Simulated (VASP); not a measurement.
# CaMg (Amm2) in VASP: a series of runs, part 2 of 2

VASP 6.6.1. Earlier steps stand in the parts before.

## Step 3: Single point, r2SCAN (all Mg atoms moved -0.100 Å, as atom 2 along Cartesian [1 1 0])

File POSCAR:

```
CaMg
1.0
    4.0273723800      0.0000000000      0.0000000000
    0.0000000000      4.0273723800      0.0000000000
    0.0000000000      0.0000000000      3.8616243500
Ca Mg
1 1
Direct
    0.0000000000      0.0000000000      0.5000000000
    0.4824424783      0.4824424783      0.0000000000
```

File INCAR.step1:

```
PREC     = Accurate       # precision mode
ENCUT    = 520            # plane-wave cutoff, eV
ISMEAR   = 0              # smearing method
SIGMA    = 0.15           # smearing width, eV
LREAL    = False          # projectors in reciprocal space
LASPH    = True           # aspherical terms in the spheres
NELM     = 100            # most SCF steps
NBANDS   = 13             # bands
GGA      = PE             # functional
ALGO     = Normal         # electronic algorithm
EDIFF    = 1E-4           # SCF threshold, eV
LWAVE    = True           # write WAVECAR
LCHARG   = False          # write CHGCAR
```

File INCAR.step2:

```
PREC     = Accurate       # precision mode
ENCUT    = 520            # plane-wave cutoff, eV
EDIFF    = 1E-7           # SCF threshold, eV
ISMEAR   = 0              # smearing method
SIGMA    = 0.15           # smearing width, eV
LREAL    = False          # projectors in reciprocal space
LASPH    = True           # aspherical terms in the spheres
NELM     = 100            # most SCF steps
ALGO     = Normal         # electronic algorithm
ISIF     = 2              # what is computed and relaxed
LWAVE    = False          # write WAVECAR
LCHARG   = False          # write CHGCAR
METAGGA  = R2SCAN         # meta-GGA
LMIXTAU  = True         
NBANDS   = 13             # bands
ISTART   = 1
```

File KPOINTS:

```
Automatic mesh
0
Gamma
  12 12 12
```

Potentials or basis: VASP PAW PBE potentials, release 64 (Ca_sv, Mg).

Run with:

```
> cat potpaw_PBE.64/Ca_sv/POTCAR potpaw_PBE.64/Mg/POTCAR > POTCAR
> cp INCAR.step1 INCAR
> mpirun -np 1 vasp_std > vasp.out
> cp INCAR.step2 INCAR
> mpirun -np 1 vasp_std > vasp.out
```

OUTCAR:

```text
PREC = Accurate
   ENCUT = 520
   EDIFF = 1E-7
   ISMEAR = 0
   LREAL = False
   LASPH = True
   NELM = 100
   ISIF = 2
   METAGGA = R2SCAN
   ISTART = 1

 ion  position               nearest neighbor table
   1  0.000  0.000  0.500-   2 3.36   2 3.36
   2  0.482  0.482  0.000-   1 3.36   1 3.36

  LATTYP: Found a simple tetragonal cell.
 ALAT       =     4.0273723800
 C/A-ratio  =     0.9588446227

  Lattice vectors:

 A1 = (   4.0273723800,   0.0000000000,   0.0000000000)
 A2 = (   0.0000000000,   4.0273723800,   0.0000000000)
 A3 = (   0.0000000000,   0.0000000000,   3.8616243500)

Analysis of symmetry for initial positions (statically):
=====================================================================
 Subroutine PRICEL returns:
 Original cell was already a primitive cell.

 Routine SETGRP: Setting up the symmetry group for a
 simple tetragonal supercell.

 Subroutine GETGRP returns: Found  4 space group operations
 (whereof  4 operations were pure point group operations)
 out of a pool of 16 trial point group operations.

The static configuration has the point symmetry C_2v.

Analysis of symmetry for dynamics (positions and initial velocities):
=====================================================================
 Subroutine PRICEL returns:
 Original cell was already a primitive cell.

 Routine SETGRP: Setting up the symmetry group for a
 simple tetragonal supercell.

 Subroutine GETGRP returns: Found  4 space group operations
 (whereof  4 operations were pure point group operations)
 out of a pool of 16 trial point group operations.

The dynamic configuration has the point symmetry C_2v.

 Subroutine INISYM returns: Found  4 space group operations
 (whereof  4 operations are pure point group operations),
 and found     1 'primitive' translations

----------------------------------------------------------------------------------------

                                     Primitive cell

  volume of cell :      62.6345

  direct lattice vectors                    reciprocal lattice vectors
     4.027372380  0.000000000  0.000000000     0.248300854  0.000000000  0.000000000
     0.000000000  4.027372380  0.000000000     0.000000000  0.248300854  0.000000000
     0.000000000  0.000000000  3.861624350     0.000000000  0.000000000  0.258958384

  length of vectors
     4.027372380  4.027372380  3.861624350     0.248300854  0.248300854  0.258958384

  position of ions in fractional coordinates (direct lattice)
     0.000000000  0.000000000  0.500000000
     0.482442478  0.482442478  0.000000000

  ion indices of the primitive-cell ions
   primitive index   ion index
                 1           1
                 2           2

----------------------------------------------------------------------------------------

 KPOINTS: Automatic mesh

Automatic generation of k-mesh.
 Grid dimensions read from file:
 generate k-points for:   12   12   12

 Generating k-lattice:

  Cartesian coordinates                     Fractional coordinates (reciprocal lattice)
     0.020691738  0.000000000  0.000000000     0.083333333  0.000000000  0.000000000
     0.000000000  0.020691738  0.000000000     0.000000000  0.083333333  0.000000000
     0.000000000  0.000000000  0.021579865     0.000000000  0.000000000  0.083333333

[... 39 lines left out ...]
   number of dos      NEDOS =    301   number of ions     NIONS =      2
   total plane-waves  NPLWV =  27000
   dimension x,y,z NGX =    30 NGY =   30 NGZ =   30
   dimension x,y,z NGXF=    60 NGYF=   60 NGZF=   60
   ions per type =               1   1
   NGX,Y,Z   is equivalent  to a cutoff of  12.38, 12.38, 12.92 a.u.
   NGXF,Y,Z  is equivalent  to a cutoff of  24.77, 24.77, 25.83 a.u.
 SYSTEM =  unknown system
   PREC   = accura    normal or accurate (medium, high low for compatibility)
   ISTART =      1    job   : 0-new  1-cont  2-samecut
   ICHARG =      0    charge: 1-file 2-atom 10-const
   ISPIN  =      1    spin polarized calculation?
   LNONCOLLINEAR =      F non collinear calculations
   LSORBIT =      F    spin-orbit coupling
   LASPH  =      T    aspherical Exc in radial PAW
   ENCUT  =  520.0 eV  38.22 Ry    6.18 a.u.   7.49  7.49  7.18*2*pi/ulx,y,z
   NELM   =    100;   NELMIN=  2; NELMDL=  0     # of ELM steps
   EDIFF  = 0.1E-06   stopping-criterion for ELM
   LREAL  =      F    real-space projection
   EDIFFG = 0.1E-05   stopping-criterion for IOM
   NSW    =      0    number of steps for IOM
   IBRION =     -1    ionic relax: 0-MD 1-quasi-New 2-CG
   NFREE  =      0    steps in history (QN), initial steepest desc. (CG)
   ISIF   =      2    stress and relaxation
   ISYM   =      2    0-nonsym 1-usesym 2-fastsym
   POTIM  = 0.5000    time-step for ionic-motion
   TEBEG  =    0.0;   TEEND  =   0.0 temperature during run
   PSTRESS=    0.0 pullay stress
   NELECT =      12.0000    total number of electrons
   NUPDOWN=      -1.0000    fix difference up-down
   EMIN   =  10.00;   EMAX   =-10.00  energy-range for DOS
   EFERMI =   0.00;   METHOD = LEGACY
   ISMEAR =     0;   SIGMA  =   0.15  broadening in eV -4-tet -1-fermi 0-gaus
   EFERMI_NEDOS =   21; number of points for ismear=-14 and -15
   IALGO  =     38    algorithm
   IMIX   =      4    mixing-type and parameters
     AMIX     =   0.40;   BMIX     =  1.00
     AMIX_MAG =   1.60;   BMIX_MAG =  1.00
  volume/ion in A,a.u.               =      31.32       211.34
  Fermi-wavevector in a.u.,A,eV,Ry     =   0.943765  1.783458 12.118615  0.890693
  Thomas-Fermi vector in A             =   2.071505
   LORBIT       =      0    0 simple, 1 ext, 2 COOP (PROOUT), +10 PAW based schemes
   METAGGA = R2SCAN    functional components
   LHFCALC =     F    Hartree Fock is set to
   AEXX    =    0.0000 exact exchange contribution
   IVDW    =     0    specifies the selected vdW correction
   LEPSILON=     F    determine dielectric tensor
   LRPA    =     F    only Hartree local field effects (RPA)
 non-spin polarized calculation
 Gauss-broadening in eV      SIGMA  =   0.15
  energy-cutoff  :      520.00
  volume of cell :       62.63
 maximum number of plane-waves:      1715
 NGX is ok and might be reduce to    30
   NGX = 15   NGY = 15   NGZ = 15

 number of electron      12.0000000 magnetization

 Free energy of the ion-electron system (eV)
  ---------------------------------------------------
  ext. energy  EPLUGINS =         0.00000000
  ---------------------------------------------------
  free energy    TOTEN  =       -11.32873530 eV

  energy without entropy =      -11.31270797  energy(sigma->0) =      -11.32072163

 E-fermi :   2.1614     XC(G=0):  -8.6551

 val. band max:        2.1584617650   @ k =   0.3333   0.0833   0.3333
 cond. band min:       2.1805104048   @ k =  -0.2500   0.3333   0.3333
 fundamental gap:      0.0220486398
 Fermi energy:         2.1614088410

 k-point     1 :       0.0000    0.0000    0.0000
  band No.  band energies     occupation
      1     -41.1028      2.00000
      2     -21.1991      2.00000
      3     -21.1979      2.00000
      4     -21.1939      2.00000
      5      -3.2744      2.00000
      6       3.3148      0.00000
      7       3.4255      0.00000
      8       6.1269      0.00000
      9       6.1710      0.00000
     10       6.3598      0.00000
     11       6.4565      0.00000
     12       6.4768      0.00000
     13       7.0212      0.00000
[... 354 lines left out ...]
  band No.  band energies     occupation
      1     -41.0994      2.00000
      2     -21.2444      2.00000
      3     -21.2098      2.00000
      4     -21.1886      2.00000
      5      -1.8644      2.00000
      6       1.2218      2.00000
      7       3.3449      0.00000
      8       4.5140      0.00000
      9       5.3354      0.00000
     10       6.2232      0.00000
     11       6.7712      0.00000
     12       7.6592      0.00000
     13       9.1693      0.00000

 [... further k-points ...]

------------------------ aborting loop because EDIFF is reached ----------------------------------------

  FORCE on cell =-STRESS in cart. coord.  units (eV):
  Direction    XX          YY          ZZ          XY          YZ          ZX
  --------------------------------------------------------------------------------------
  -------------------------------------------------------------------------------------
  Total       -0.0483161     -0.0483161      0.1865554      0.0300480      0.0000000      0.0000000
  in kB       -1.2359152     -1.2359152      4.7720476      0.7686224      0.0000000      0.0000000
  external PRESSURE =       0.7667391 kB  Pullay stress =       0.0000000 kB

 VOLUME and BASIS-vectors are now :
 -----------------------------------------------------------------------------
  energy-cutoff  :      520.00
  volume of cell :       62.63
      direct lattice vectors                 reciprocal lattice vectors
     4.027372380  0.000000000  0.000000000     0.248300854  0.000000000  0.000000000
     0.000000000  4.027372380  0.000000000     0.000000000  0.248300854  0.000000000
     0.000000000  0.000000000  3.861624350     0.000000000  0.000000000  0.258958384

 POSITION                                       TOTAL-FORCE (eV/Angst)
 -----------------------------------------------------------------------------------
      0.00000      0.00000      1.93081        -0.174733     -0.174733      0.000000
      1.94298      1.94298      0.00000         0.174733      0.174733      0.000000
 -----------------------------------------------------------------------------------
    total drift:                               -0.000005     -0.000005     -0.000000

  FREE ENERGIE OF THE ION-ELECTRON SYSTEM (eV)
  ---------------------------------------------------
  free  energy   TOTEN  =       -11.3287352952 eV

  energy  without entropy=      -11.3127079697  energy(sigma->0) =      -11.32072163
```

Wall time 15 min (1 thread of Intel Xeon Platinum 8488C (Sapphire Rapids), shared host); peak memory 0.4 GiB.

Results:

| Item | Value |
| --- | --- |
| Free energy | -11.3287 eV |
| Pressure | 0.1 GPa |
| Largest force | 0.247 eV/Å |
| Band gap on the k mesh | zero (bands 6 and 7 overlap by 1.69 eV) |

Forces on the atoms (eV/Å):
```
Ca  -0.175 -0.175  0.000
Mg   0.175  0.175  0.000
```

Caveat: the cell differs from its parent crystal (all Mg atoms moved -0.100 Å, as atom 2 along Cartesian [1 1 0]); the PAW data sets were made with another functional, which shifts forces and pressure a little.

The gap in the log of VASP goes by the Fermi energy; the results here count the filled bands.